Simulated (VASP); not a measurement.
## LaP (strained measured structure): one r²SCAN single-point calculation in two programs

```
CELL_PARAMETERS angstrom
0.00000 2.86613 3.03744
2.86613 0.00000 3.03744
2.86613 2.86613 0.00000
ATOMIC_POSITIONS crystal
La 0.00000 0.00000 0.00000
P 0.50000 0.50000 0.50000
```

Datasets and cutoffs are each program's own. VASP's cell holds 16 valence electrons and the unnamed code's 16. The unnamed code's stress includes a Pulay correction; VASP's doesn't.

Cutoffs: 520 eV in VASP, 500 eV in the unnamed code. k meshes: 8×8×8 and 8×8×8.

```csv
,VASP,unnamed code
gap between bands v and c,-0.11 eV (bands overlap: a metal),-0.12 eV (bands overlap: a metal)
least direct gap,0.00 eV,0.00 eV
pressure,11.2 GPa,11.5 GPa
```

Band v is the last that the valence electrons fill when counted band by band, and c is the next. Levels in eV from the top of v, the unnamed code:

```tsv
point	v−1	v	c	c+1
Γ	0.00	0.00	1.47	2.03
X	-0.46	-0.28	-0.06	3.57
K	-1.41	-1.25	1.48	3.54
L	-2.20	-2.19	2.97	3.38
W	-1.43	-0.98	2.57	2.67
```

VASP:

| point | v−1 | v | c | c+1 |
| --- | --- | --- | --- | --- |
| Γ | 0.00 | 0.00 | 1.47 | 2.03 |
| X | -0.47 | -0.28 | -0.08 | 3.62 |
| K | -1.44 | -1.26 | 1.49 | 3.60 |
| L | -2.19 | -2.19 | 3.00 | 3.43 |
| W | -1.44 | -1.00 | 2.60 | 2.69 |

Time and hardware: the r2SCAN single point behind this (2 atoms in its input) took 4.9 min of wall time on one MPI rank of Intel Xeon Platinum 8488C. Launch command: `mpirun -np 1 vasp_std`. The host was shared, so the time is rough.
